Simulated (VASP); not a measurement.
# LaMgO3 (Pm-3m) in VASP: single point with BLYP+D3(BJ)

Aim: the single point of LaMgO3 with BLYP+D3(BJ).

Everything below comes from runs of VASP 6.6.1. Logs are shortened: lines on timing, memory, paths and dates and some standing lists are left out, and cuts for length are marked.

## Step 1: The cell of the first run

The structure is cubic, space group Pm-3m (No. 221). The conventional cell has a = 3.909 Å, b = 3.909 Å, c = 3.909 Å, α = 90.00°, β = 90.00°, γ = 90.00°. Within 3.6 Å of La (site symmetry m-3m) lie 12 O at 2.76 Å and 8 Mg at 3.39 Å. Within 2.6 Å of Mg (site symmetry m-3m) lie 6 O at 1.95 Å. Within 2.6 Å of O (site symmetry 4/mmm) lie 2 Mg at 1.95 Å.

## Step 2: Single point, BLYP+D3(BJ)

INCAR reads:

```
PREC = Accurate
ENCUT = 800
EDIFF = 1E-6
ISMEAR = 1
SIGMA = 0.1
LREAL = F
LASPH = T
NELM = 300
ALGO = All
ISIF = 2
LWAVE = F
LCHARG = F
GGA = B5
ALDAX = 1.0
AGGAX = 1.0
AGGAC = 1.0
ALDAC = 0.0
IVDW = 12
VDW_S6 = 1.0
VDW_S8 = 2.6996
VDW_A1 = 0.4298
VDW_A2 = 4.2359
NBANDS = 24
GGA_COMPAT = F
LMAXMIX = 6
ISEARCH = 1
KPAR = 4
```

KPOINTS reads:

```
Automatic mesh
0
Gamma
  5 5 5
```

POSCAR reads:

```
LaMgO3
1.0
    3.9089470720      0.0000000000      0.0000000000
    0.0000000000      3.9089470720      0.0000000000
    0.0000000000      0.0000000000      3.9089470720
La Mg O
1 1 3
Direct
    0.0000000000      0.0000000000      0.0000000000
    0.5000000000      0.5000000000      0.5000000000
    0.5000000000      0.5000000000      0.0000000000
    0.5000000000      0.0000000000      0.5000000000
    0.0000000000      0.5000000000      0.5000000000
```

Potentials or basis: VASP PAW PBE potentials, release 64 (La, Mg, O).

The run is started by

```
$ cat potpaw_PBE.64/La/POTCAR potpaw_PBE.64/Mg/POTCAR potpaw_PBE.64/O/POTCAR > POTCAR
$ mpirun -np 4 vasp_std > vasp.out
```

OUTCAR:

```text
PREC = Accurate
   ENCUT = 800
   EDIFF = 1E-6
   ISMEAR = 1
   LREAL = F
   LASPH = T
   NELM = 300
   ISIF = 2
   GGA = B5
   IVDW = 12
 IVDW          = 12

 ion  position               nearest neighbor table
   1  0.000  0.000  0.000-   3 2.76   4 2.76   5 2.76   4 2.76   5 2.76   3 2.76   5 2.76   5 2.76
                             3 2.76   4 2.76   4 2.76   3 2.76   2 3.39   2 3.39   2 3.39   2 3.39
   2  0.500  0.500  0.500-   3 1.95   4 1.95   5 1.95   3 1.95   4 1.95   5 1.95   1 3.39   1 3.39
                             1 3.39   1 3.39   1 3.39   1 3.39   1 3.39   1 3.39
   3  0.500  0.500  0.000-   2 1.95   2 1.95   1 2.76   1 2.76   1 2.76   1 2.76
   4  0.500  0.000  0.500-   2 1.95   2 1.95   1 2.76   1 2.76   1 2.76   1 2.76
   5  0.000  0.500  0.500-   2 1.95   2 1.95   1 2.76   1 2.76   1 2.76   1 2.76

  LATTYP: Found a simple cubic cell.
 ALAT       =     3.9089470720

  Lattice vectors:

 A1 = (   3.9089470720,   0.0000000000,   0.0000000000)
 A2 = (   0.0000000000,   3.9089470720,   0.0000000000)
 A3 = (   0.0000000000,   0.0000000000,   3.9089470720)

Analysis of symmetry for initial positions (statically):
=====================================================================
 Subroutine PRICEL returns:
 Original cell was already a primitive cell.

 Routine SETGRP: Setting up the symmetry group for a
 simple cubic supercell.

 Subroutine GETGRP returns: Found 48 space group operations
 (whereof 48 operations were pure point group operations)
 out of a pool of 48 trial point group operations.

The static configuration has the point symmetry O_h .

Analysis of symmetry for dynamics (positions and initial velocities):
=====================================================================
 Subroutine PRICEL returns:
 Original cell was already a primitive cell.

 Routine SETGRP: Setting up the symmetry group for a
 simple cubic supercell.

 Subroutine GETGRP returns: Found 48 space group operations
 (whereof 48 operations were pure point group operations)
 out of a pool of 48 trial point group operations.

The dynamic configuration has the point symmetry O_h .

 Subroutine INISYM returns: Found 48 space group operations
 (whereof 48 operations are pure point group operations),
 and found     1 'primitive' translations

----------------------------------------------------------------------------------------

                                     Primitive cell

  volume of cell :      59.7282

  direct lattice vectors                    reciprocal lattice vectors
     3.908947072  0.000000000  0.000000000     0.255823367  0.000000000  0.000000000
     0.000000000  3.908947072  0.000000000     0.000000000  0.255823367  0.000000000
     0.000000000  0.000000000  3.908947072     0.000000000  0.000000000  0.255823367

  length of vectors
     3.908947072  3.908947072  3.908947072     0.255823367  0.255823367  0.255823367

  position of ions in fractional coordinates (direct lattice)
     0.000000000  0.000000000  0.000000000
     0.500000000  0.500000000  0.500000000
     0.500000000  0.500000000  0.000000000
     0.500000000  0.000000000  0.500000000
     0.000000000  0.500000000  0.500000000

  ion indices of the primitive-cell ions
   primitive index   ion index
                 1           1
                 2           2
                 3           3
                 4           4
                 5           5

----------------------------------------------------------------------------------------

 KPOINTS: Automatic mesh

Automatic generation of k-mesh.
 Grid dimensions read from file:
 generate k-points for:    5    5    5

 Generating k-lattice:

  Cartesian coordinates                     Fractional coordinates (reciprocal lattice)
     0.051164673  0.000000000  0.000000000     0.200000000  0.000000000  0.000000000
     0.000000000  0.051164673  0.000000000     0.000000000  0.200000000  0.000000000
     0.000000000  0.000000000  0.051164673     0.000000000  0.000000000  0.200000000

  Length of vectors
     0.051164673  0.051164673  0.051164673

  Shift w.r.t. Gamma in fractional coordinates (k-lattice)
     0.000000000  0.000000000  0.000000000

 Subroutine IBZKPT returns following result:
 ===========================================

 Found     10 irreducible k-points:

 Following reciprocal coordinates:
            Coordinates               Weight
  0.000000  0.000000  0.000000      1.000000
  0.200000  0.000000  0.000000      6.000000
  0.400000  0.000000  0.000000      6.000000
  0.200000  0.200000  0.000000     12.000000
  0.400000  0.200000  0.000000     24.000000
  0.400000  0.400000  0.000000     12.000000
  0.200000  0.200000  0.200000      8.000000
  0.400000  0.200000  0.200000     24.000000
  0.400000  0.400000  0.200000     24.000000
  0.400000  0.400000  0.400000      8.000000
   k-points           NKPTS =     10   k-points in BZ     NKDIM =     10   number of bands    NBANDS=     24
   number of dos      NEDOS =    301   number of ions     NIONS =      5
   total plane-waves  NPLWV =  46656
   dimension x,y,z NGX =    36 NGY =   36 NGZ =   36
   dimension x,y,z NGXF=    72 NGYF=   72 NGZF=   72
   ions per type =               1   1   3
   NGX,Y,Z   is equivalent  to a cutoff of  15.31, 15.31, 15.31 a.u.
   NGXF,Y,Z  is equivalent  to a cutoff of  30.62, 30.62, 30.62 a.u.
 SYSTEM =  unknown system
   PREC   = accura    normal or accurate (medium, high low for compatibility)
   ISTART =      0    job   : 0-new  1-cont  2-samecut
   ICHARG =      2    charge: 1-file 2-atom 10-const
   ISPIN  =      1    spin polarized calculation?
   LNONCOLLINEAR =      F non collinear calculations
   LSORBIT =      F    spin-orbit coupling
   LASPH  =      T    aspherical Exc in radial PAW
   ENCUT  =  800.0 eV  58.80 Ry    7.67 a.u.   9.01  9.01  9.01*2*pi/ulx,y,z
   NELM   =    300;   NELMIN=  2; NELMDL= -5     # of ELM steps
   EDIFF  = 0.1E-05   stopping-criterion for ELM
   LREAL  =      F    real-space projection
   EDIFFG = 0.1E-04   stopping-criterion for IOM
   NSW    =      0    number of steps for IOM
   IBRION =     -1    ionic relax: 0-MD 1-quasi-New 2-CG
   NFREE  =      0    steps in history (QN), initial steepest desc. (CG)
   ISIF   =      2    stress and relaxation
   ISYM   =      2    0-nonsym 1-usesym 2-fastsym
   POTIM  = 0.5000    time-step for ionic-motion
   TEBEG  =    0.0;   TEEND  =   0.0 temperature during run
   PSTRESS=    0.0 pullay stress
   NELECT =      31.0000    total number of electrons
   NUPDOWN=      -1.0000    fix difference up-down
   EMIN   =  10.00;   EMAX   =-10.00  energy-range for DOS
   EFERMI =   0.00;   METHOD = LEGACY
   ISMEAR =     1;   SIGMA  =   0.10  broadening in eV -4-tet -1-fermi 0-gaus
   EFERMI_NEDOS =   21; number of points for ismear=-14 and -15
   IALGO  =     58    algorithm
   IMIX   =      4    mixing-type and parameters
     AMIX     =   0.40;   BMIX     =  1.00
     AMIX_MAG =   1.60;   BMIX_MAG =  1.00
  volume/ion in A,a.u.               =      11.95        80.61
  Fermi-wavevector in a.u.,A,eV,Ry     =   1.315636  2.486191 23.550283  1.730897
  Thomas-Fermi vector in A             =   2.445804
   LORBIT       =      0    0 simple, 1 ext, 2 COOP (PROOUT), +10 PAW based schemes
   GGA     = B5    functional components
   LHFCALC =     F    Hartree Fock is set to
   AEXX    =    0.0000 exact exchange contribution
   IVDW    =    12    specifies the selected vdW correction
   LEPSILON=     F    determine dielectric tensor
   LRPA    =     F    only Hartree local field effects (RPA)
 non-spin polarized calculation
 Methfessel and Paxton  Order N= 1 SIGMA  =   0.10
  energy-cutoff  :      800.00
  volume of cell :       59.73
 maximum number of plane-waves:      3084
   NGX = 19   NGY = 19   NGZ = 19

 number of electron      31.0000005 magnetization

 Free energy of the ion-electron system (eV)
  ---------------------------------------------------
  ext. energy  EPLUGINS =         0.00000000
  ---------------------------------------------------
  free energy    TOTEN  =       -32.39085057 eV

  energy without entropy =      -32.38051778  energy(sigma->0) =      -32.38740631

 E-fermi :   5.9467     XC(G=0): -10.6704

 val. band max:        5.8773809391   @ k =   0.4000   0.4000   0.4000
 cond. band min:       5.9492538327   @ k =   0.4000   0.4000   0.2000
 fundamental gap:      0.0718728936
 Fermi energy:         5.9467051696

 k-point     1 :       0.0000    0.0000    0.0000
  band No.  band energies     occupation
      1     -24.7341      2.00000
      2     -10.9476      2.00000
      3      -9.4806      2.00000
      4      -9.4806      2.00000
      5      -8.1935      2.00000
      6      -8.1935      2.00000
[... 16 lines left out ...]
     23      10.3477      0.00000
     24      10.3477      0.00000

 k-point     2 :       0.2000    0.0000    0.0000
  band No.  band energies     occupation
      1     -24.7155      2.00000
      2     -11.0879      2.00000
      3      -9.7661      2.00000
      4      -9.4634      2.00000
      5      -8.1583      2.00000
      6      -8.1583      2.00000
[... 16 lines left out ...]
     23      10.2666      0.00000
     24      10.8261      0.00000

 k-point     3 :       0.4000    0.0000    0.0000
  band No.  band energies     occupation
      1     -24.6850      2.00000
      2     -11.3715      2.00000
      3      -9.9237      2.00000
      4      -9.4354      2.00000
      5      -8.1002      2.00000
      6      -8.1002      2.00000
[... 16 lines left out ...]
     23      10.2313      0.00000
     24      11.8177      0.00000
[... 136 lines left out ...]
 k-point     9 :       0.4000    0.4000    0.2000
  band No.  band energies     occupation
      1     -24.6269      2.00000
      2     -10.6961      2.00000
      3     -10.3725      2.00000
      4      -9.8602      2.00000
      5      -8.2698      2.00000
      6      -7.9274      2.00000
[... 16 lines left out ...]
     23      10.1919      0.00000
     24      12.4016      0.00000

 k-point    10 :       0.4000    0.4000    0.4000
  band No.  band energies     occupation
      1     -24.6030      2.00000
      2     -10.3461      2.00000
      3      -9.9974      2.00000
      4      -9.9974      2.00000
      5      -8.4611      2.00000
      6      -8.4611      2.00000
[... 16 lines left out ...]
     23      10.2914      0.00000
     24      12.0695      0.00000

------------------------ aborting loop because EDIFF is reached ----------------------------------------

 Edisp (eV)   -3.02302

 E8    (eV) :    -2.2344

  FORCE on cell =-STRESS in cart. coord.  units (eV):
  Direction    XX          YY          ZZ          XY          YZ          ZX
  --------------------------------------------------------------------------------------
  -------------------------------------------------------------------------------------
  Total      -0.05315    -0.05315    -0.05315    -0.00000    -0.00000     0.00000
  in kB      -1.42565    -1.42565    -1.42565    -0.00000    -0.00000     0.00000
  external pressure =       -1.43 kB  Pullay stress =        0.00 kB

 VOLUME and BASIS-vectors are now :
 -----------------------------------------------------------------------------
  energy-cutoff  :      800.00
  volume of cell :       59.73
      direct lattice vectors                 reciprocal lattice vectors
     3.908947072  0.000000000  0.000000000     0.255823367  0.000000000  0.000000000
     0.000000000  3.908947072  0.000000000     0.000000000  0.255823367  0.000000000
     0.000000000  0.000000000  3.908947072     0.000000000  0.000000000  0.255823367

 POSITION                                       TOTAL-FORCE (eV/Angst)
 -----------------------------------------------------------------------------------
      0.00000      0.00000      0.00000         0.000000      0.000000      0.000000
      1.95447      1.95447      1.95447         0.000000      0.000000      0.000000
      1.95447      1.95447      0.00000         0.000000      0.000000      0.000000
      1.95447      0.00000      1.95447         0.000000      0.000000      0.000000
      0.00000      1.95447      1.95447         0.000000      0.000000      0.000000
 -----------------------------------------------------------------------------------
    total drift:                                0.000000      0.000000      0.000000

  FREE ENERGIE OF THE ION-ELECTRON SYSTEM (eV)
  ---------------------------------------------------
  free  energy   TOTEN  =       -35.4138659761 eV

  energy  without entropy=      -35.4035332940  energy(sigma->0) =      -35.41042175
```

Run time: 68 s. Hardware: 4 MPI ranks of Intel Xeon 6975P-C (Granite Rapids), shared host; peak memory 0.25 GiB.

What came out:

| Item | Value |
| --- | --- |
| Free energy | -35.4139 eV |
| Pressure | -0.1 GPa |
| Band gap on the k mesh | zero (an odd number of electrons rules out a gap without spin polarisation) |
| Dispersion energy per atom | -0.605 eV |

Caveat: the PAW data sets were made with another functional, which shifts forces and pressure a little; spin-orbit coupling is left out, which moves the levels of the heavy elements; an odd number of electrons without spin polarisation forces a metal; a magnetic or distorted state may lie lower.

The gap in the log of VASP goes by the Fermi energy; the results here count the filled bands.